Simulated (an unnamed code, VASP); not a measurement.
# TiSi2 (Zhiqinite): VASP beside the unnamed code, part 2 of 2

Aim: how closely do two programs agree when they are given the same cell, functional and k mesh? The structure shown is the end of the unnamed-code relaxation below.

VASP 6.6.1 and the unnamed code.

So far. Step 3 (VASP: single point, PBEsol, pair 1): The run ends at a pressure of 20.12 GPa, with forces up to 0.0022 eV/Å.

### 5. The unnamed code: relaxation, PBEsol

Level of this step: the unnamed code beside VASP: Kohn-Sham DFT, plane waves, PBEsol (unnamed code).

This run makes the geometry at which the two programs are then compared. The cell compared in this pair holds 76.10 Å³, against 74.45 Å³ for the pair before.

The structure compared here is the end of the unnamed-code relaxation.

input.yaml

```yaml
crystal:
  lattice:
    - [0.0, 3.9620230606, 4.1515829472]
    - [2.3132458519, 0.0, 4.1515829472]
    - [2.3132458519, 3.9620230606, 0.0]
  atoms:
    - { symbol: Si, position: [0.0859436204, 0.4140563796, 0.0859436204] }
    - { symbol: Si, position: [0.4140563796, 0.0859436204, 0.4140563796] }
    - { symbol: Si, position: [0.1640563796, 0.8359436204, 0.1640563796] }
    - { symbol: Si, position: [0.8359436204, 0.1640563796, 0.8359436204] }
    - { symbol: Ti, position: [0.75, 0.75, 0.75] }
    - { symbol: Ti, position: [0.5, 0.5, 0.5] }
kpoints:
  mp_grid: { grid: [12, 12, 12] }
hamiltonian:
  xc: pbesol
  pseudopotentials: { kind: paw, paw: { folder: soft_1 }, xc_functional: pbe }
scf:
  occupations: { method: methfessel_paxton, width: 0.2 }
output:
  forces: true
  stress: true
  eigenvalues: true
relax:
  adjacent_minimum: "off"
  f_tol: 0.001
  max_steps: 60
  cell: { stress_tol: 0.01, fix: [volume] }
```

The run is started by

```
$ dft run input.yaml --threads 4 --pin off --max-ram 16384MiB --backend cpu --events-out ev --progress --plain --runs-dir out
```

Numbers of over 12 decimals in the logs are rounded to 6 here.

Log:

```text
[...]
Crystal: 6 atoms, lattice volume = 76.100 Å³
Basis set: ecut = 420 eV, 1491 PW (Γ), exchange–correlation on 80×64×64 points (8 copies of the dense FFT grid, shifted against one another)
Bands: 26, of which v1, the nominal top of the filled ones, is band 20 counted from 1 (19 counted from 0)
Symmetry: 8 space group operations
[...]
k-points: 280 of 1728
[...]
- [-2.549483739261339e-19, 3.957642, 4.157075]
    - [2.312747, 0, 4.157075]
    - [2.312747, 3.957642, -1.4205624118169789e-19]
  atoms:
    - { symbol: Si, position: [0.085842, 0.414158, 0.085842] }
    - { symbol: Si, position: [0.414158, 0.085842, 0.414158] }
    - { symbol: Si, position: [0.164158, 0.835842, 0.164158] }
    - { symbol: Si, position: [0.835842, 0.164158, 0.835842] }
    - { symbol: Ti, position: [0.750000, 0.750000, 0.750000] }
    - { symbol: Ti, position: [0.500000, 0.5, 0.5] }
[key lines of the parts left out:]
SCF converged after 4 iterations
Free energy (F): -7437.512186 eV
Fermi energy:    13.969770 eV
P = ⅓ Tr σ = 15.1000 GPa (151.000 kbar)
```

The job ended after 18 s (4 threads of AMD EPYC 9R45 (Zen 5), shared host; peak memory 0.78 GiB).

### 6. VASP: single point, PBEsol, pair 2

The same cell, functional, mesh and smearing now go to VASP, with its own data sets.

INCAR

```
SYSTEM = TiSi2
PREC = Accurate
ENCUT = 500
EDIFF = 1E-06
NELM = 120
ISMEAR = 1
SIGMA = 0.2
LREAL = .FALSE.
ALGO = Normal
GGA = PS
NBANDS = 26
LASPH = .TRUE.
LORBIT = 11
LWAVE = .FALSE.
LCHARG = .FALSE.
ISIF = 2
GGA_COMPAT = .FALSE.
KPAR = 2
```

POSCAR

```
TiSi2
1.0
    0.0000000000      3.9576420154      4.1570751934
    2.3127469791      0.0000000000      4.1570751934
    2.3127469791      3.9576420154      0.0000000000
Si Ti
4 2
Direct
    0.0858420391      0.4141579609      0.0858420391
    0.4141579609      0.0858420391      0.4141579609
    0.1641579609      0.8358420391      0.1641579609
    0.8358420391      0.1641579609      0.8358420391
    0.7500000000      0.7500000000      0.7500000000
    0.5000000000      0.5000000000      0.5000000000
```

KPOINTS

```
Automatic mesh
0
Gamma
12 12 12
0 0 0
```

The projector-augmented-wave data sets are Si and Ti_sv (PBE family, release 64).

The run is started by

```
$ mpirun -np 2 vasp_std
```

Log:

```text
[banner, memory and clock lines left out]
running    2 mpi-ranks, on    1 nodes
[...]
[... a notice as in an earlier step ...]

 LDA part: xc-table for (Slater+PW92), standard interpolation
 POSCAR, INCAR and KPOINTS ok, starting setup
[...]
entering main loop
       N       E                     dE             d eps       ncg     rms          rms(c)
DAV:   1     0.390039967985E+03    0.39004E+03   -0.18814E+04 14560   0.162E+03
DAV:   2     0.260371346453E+01   -0.38744E+03   -0.38090E+03 14574   0.468E+02
DAV:   3    -0.434837364927E+02   -0.46087E+02   -0.45135E+02 25746   0.132E+02
DAV:   4    -0.465265515877E+02   -0.30428E+01   -0.30317E+01 19820   0.322E+01
[...]
DAV:  12    -0.433834294324E+02    0.11658E-04   -0.49482E-04 20242   0.189E-01    0.229E-02
DAV:  13    -0.433834252370E+02    0.41954E-05   -0.40542E-05 19512   0.610E-02    0.123E-02
DAV:  14    -0.433834244299E+02    0.80712E-06   -0.29078E-06 17624   0.146E-02
   1 F= -.43383424E+02 E0= -.43383523E+02  d E =0.295697E-03
```

Parts of OUTCAR (step 6):

```text
  Total        7.2237097      7.2148379      7.2677069      0.0000000      0.0000000      0.0000000
  in kB      152.0856919    151.8989082    153.0119952      0.0000000      0.0000000      0.0000000
  external PRESSURE =     152.3321984 kB  Pullay stress =       0.0000000 kB

 POSITION                                       TOTAL-FORCE (eV/Angst)
 -----------------------------------------------------------------------------------
      1.15637      0.67946      2.07854         0.000000     -0.001783      0.000000
      1.15637      3.27818      2.07854         0.000000      0.001783      0.000000
      2.31275      1.29936      4.15708        -0.000000      0.001783     -0.000000
      2.31275      6.61593      4.15708        -0.000000     -0.001783     -0.000000
      3.46912      5.93646      6.23561         0.000000      0.000000      0.000000
      2.31275      3.95764      4.15708        -0.000000     -0.000000     -0.000000
 -----------------------------------------------------------------------------------
    total drift:                               -0.000000     -0.000000      0.000000

  FREE ENERGIE OF THE ION-ELECTRON SYSTEM (eV)
  ---------------------------------------------------
  free  energy   TOTEN  =       -43.3834244299 eV

  energy  without entropy=      -43.3837201265  energy(sigma->0) =      -43.38352300

[... 1 part as in an earlier step ...]

[... 2 further parts left out ...]
[key lines of the parts left out:]
E-fermi :  11.3196
```

The run ends at a pressure of 15.23 GPa, with forces up to 0.0018 eV/Å.

### 7. Differences

Compared:

| quantity | unnamed code | VASP | difference |
| --- | --- | --- | --- |
| pressure (GPa) | 15.10 | 15.23 | -0.13 |

### 8. The unnamed code: relaxation, PBEsol

This run makes the geometry at which the two programs are then compared. The cell compared in this pair holds 77.75 Å³, against 76.10 Å³ for the pair before.

The structure compared here is the end of the unnamed-code relaxation.

input.yaml, the sections that differ from step 5:

```yaml
crystal:
  lattice:
    - [0.0, 3.9950648554, 4.1757573679]
    - [2.3304159638, 0.0, 4.1757573679]
    - [2.3304159638, 3.9950648554, 0.0]
  atoms:
    - { symbol: Si, position: [0.0860470282, 0.4139529718, 0.0860470282] }
    - { symbol: Si, position: [0.4139529718, 0.0860470282, 0.4139529718] }
    - { symbol: Si, position: [0.1639529718, 0.8360470282, 0.1639529718] }
    - { symbol: Si, position: [0.8360470282, 0.1639529718, 0.8360470282] }
    - { symbol: Ti, position: [0.75, 0.75, 0.75] }
    - { symbol: Ti, position: [0.5, 0.5, 0.5] }
# kpoints, hamiltonian, scf, output, relax: as in step 5
```

The run is started by

```
$ dft run input.yaml --threads 4 --pin off --max-ram 16384MiB --backend cpu --events-out ev --progress --plain --runs-dir out
```

Log:

```text
[...]
Crystal: 6 atoms, lattice volume = 77.754 Å³
Basis set: ecut = 420 eV, 1519 PW (Γ), exchange–correlation on 80×64×64 points (8 copies of the dense FFT grid, shifted against one another)
Bands: 26, of which v1, the nominal top of the filled ones, is band 20 counted from 1 (19 counted from 0)
Symmetry: 8 space group operations
[...]
k-points: 280 of 1728
[...]
cell:  # Å, volume = 77.7540 Å³
    - [0.0, 3.990528, 4.181451]
    - [2.329888, 0.0, 4.181451]
    - [2.329888, 3.990528, 0.0]
  atoms:
    - { symbol: Si, position: [0.085944, 0.414056, 0.085944] }
    - { symbol: Si, position: [0.414056, 0.085944, 0.414056] }
    - { symbol: Si, position: [0.164056, 0.835944, 0.164056] }
    - { symbol: Si, position: [0.835944, 0.164056, 0.835944] }
    - { symbol: Ti, position: [0.75, 0.75, 0.75] }
    - { symbol: Ti, position: [0.5, 0.5, 0.5] }
[key lines of the parts left out:]
SCF converged after 5 iterations
Free energy (F): -7437.644991 eV
Fermi energy:    13.636973 eV
P = ⅓ Tr σ = 10.7022 GPa (107.022 kbar)
```

Elapsed: 18 s, on 4 threads of AMD EPYC 9R45 (Zen 5), shared host; peak memory 0.8 GiB.

### 9. VASP: single point, PBEsol, pair 3

The same cell, functional, mesh and smearing now go to VASP, with its own data sets.

INCAR is that of step 6.

POSCAR

```
TiSi2
1.0
    0.0000000000      3.9905278036      4.1814514773
    2.3298884806      0.0000000000      4.1814514773
    2.3298884806      3.9905278036      0.0000000000
Si Ti
4 2
Direct
    0.0859436204      0.4140563796      0.0859436204
    0.4140563796      0.0859436204      0.4140563796
    0.1640563796      0.8359436204      0.1640563796
    0.8359436204      0.1640563796      0.8359436204
    0.7500000000      0.7500000000      0.7500000000
    0.5000000000      0.5000000000      0.5000000000
```

KPOINTS is that of step 6.

The run is started by

```
$ mpirun -np 2 vasp_std
```

Log:

```text
[... set-up lines as in an earlier step ...]
 entering main loop
       N       E                     dE             d eps       ncg     rms          rms(c)
DAV:   1     0.386469639284E+03    0.38647E+03   -0.18810E+04 14560   0.162E+03
DAV:   2     0.164158867067E+01   -0.38483E+03   -0.37818E+03 14588   0.466E+02
DAV:   3    -0.436787013750E+02   -0.45320E+02   -0.44430E+02 25756   0.131E+02
DAV:   4    -0.467573782285E+02   -0.30787E+01   -0.30681E+01 19910   0.321E+01
[...]
DAV:  12    -0.435179668750E+02    0.18829E-04   -0.56240E-04 20456   0.197E-01    0.213E-02
DAV:  13    -0.435179625776E+02    0.42974E-05   -0.42907E-05 19728   0.613E-02    0.127E-02
DAV:  14    -0.435179618069E+02    0.77063E-06   -0.28556E-06 17720   0.146E-02
   1 F= -.43517962E+02 E0= -.43517996E+02  d E =0.103968E-03
```

Parts of OUTCAR (step 9):

```text
  Total        5.2502809      5.2405271      5.2944286      0.0000000      0.0000000      0.0000000
  in kB      108.1858824    107.9848982    109.0955766      0.0000000      0.0000000      0.0000000
  external PRESSURE =     108.4221191 kB  Pullay stress =       0.0000000 kB

 POSITION                                       TOTAL-FORCE (eV/Angst)
 -----------------------------------------------------------------------------------
      1.16494      0.68592      2.09073         0.000000     -0.001623      0.000000
      1.16494      3.30461      2.09073         0.000000      0.001623      0.000000
      2.32989      1.30934      4.18145         0.000000      0.001623     -0.000000
      2.32989      6.67171      4.18145         0.000000     -0.001623     -0.000000
      3.49483      5.98579      6.27218         0.000000      0.000000      0.000000
      2.32989      3.99053      4.18145         0.000000      0.000000     -0.000000
 -----------------------------------------------------------------------------------
    total drift:                               -0.000000     -0.000000      0.000000

  FREE ENERGIE OF THE ION-ELECTRON SYSTEM (eV)
  ---------------------------------------------------
  free  energy   TOTEN  =       -43.5179618069 eV

  energy  without entropy=      -43.5180657746  energy(sigma->0) =      -43.51799646

[... 1 part as in an earlier step ...]

[... 2 further parts left out ...]
[key lines of the parts left out:]
E-fermi :  11.0439
```

The run ends at a pressure of 10.84 GPa, with forces up to 0.0016 eV/Å.

### 10. Comparison

The two programs side by side:

| quantity | unnamed code | VASP | difference |
| --- | --- | --- | --- |
| pressure (GPa) | 10.70 | 10.84 | -0.14 |

### 11. What came out

| Item | Value |
| --- | --- |
| difference in pressure (single point, PBEsol, pair 1) | -0.13 GPa |
| difference in pressure (single point, PBEsol, pair 2) | -0.13 GPa |
| difference in pressure (single point, PBEsol, pair 3) | -0.14 GPa |

What this shows: The difference in pressure is -0.14 GPa (single point, PBEsol, pair 3), within the 1 GPa picked in this series as the mark of a large difference. 2 further pairs of this series are not shown here. Such differences can come from data sets, numerical settings and the points named under the comparisons, not from the functional's error against experiment.

[Lines on the potential files, build, host, timing and source positions are cut from VASP's logs without a mark.]

[Logs are printed without paths, hosts, clocks, repeated set-up lines and the standing remarks that a program may print on its own settings, such as how far it seeks lower states.]

[Hosts, paths, dates, database ids (printed as entryN), source tags and the programs' standing remarks are cut or masked in the printed files.]

[VASP runs that did not converge can be left out without a line of their own.]
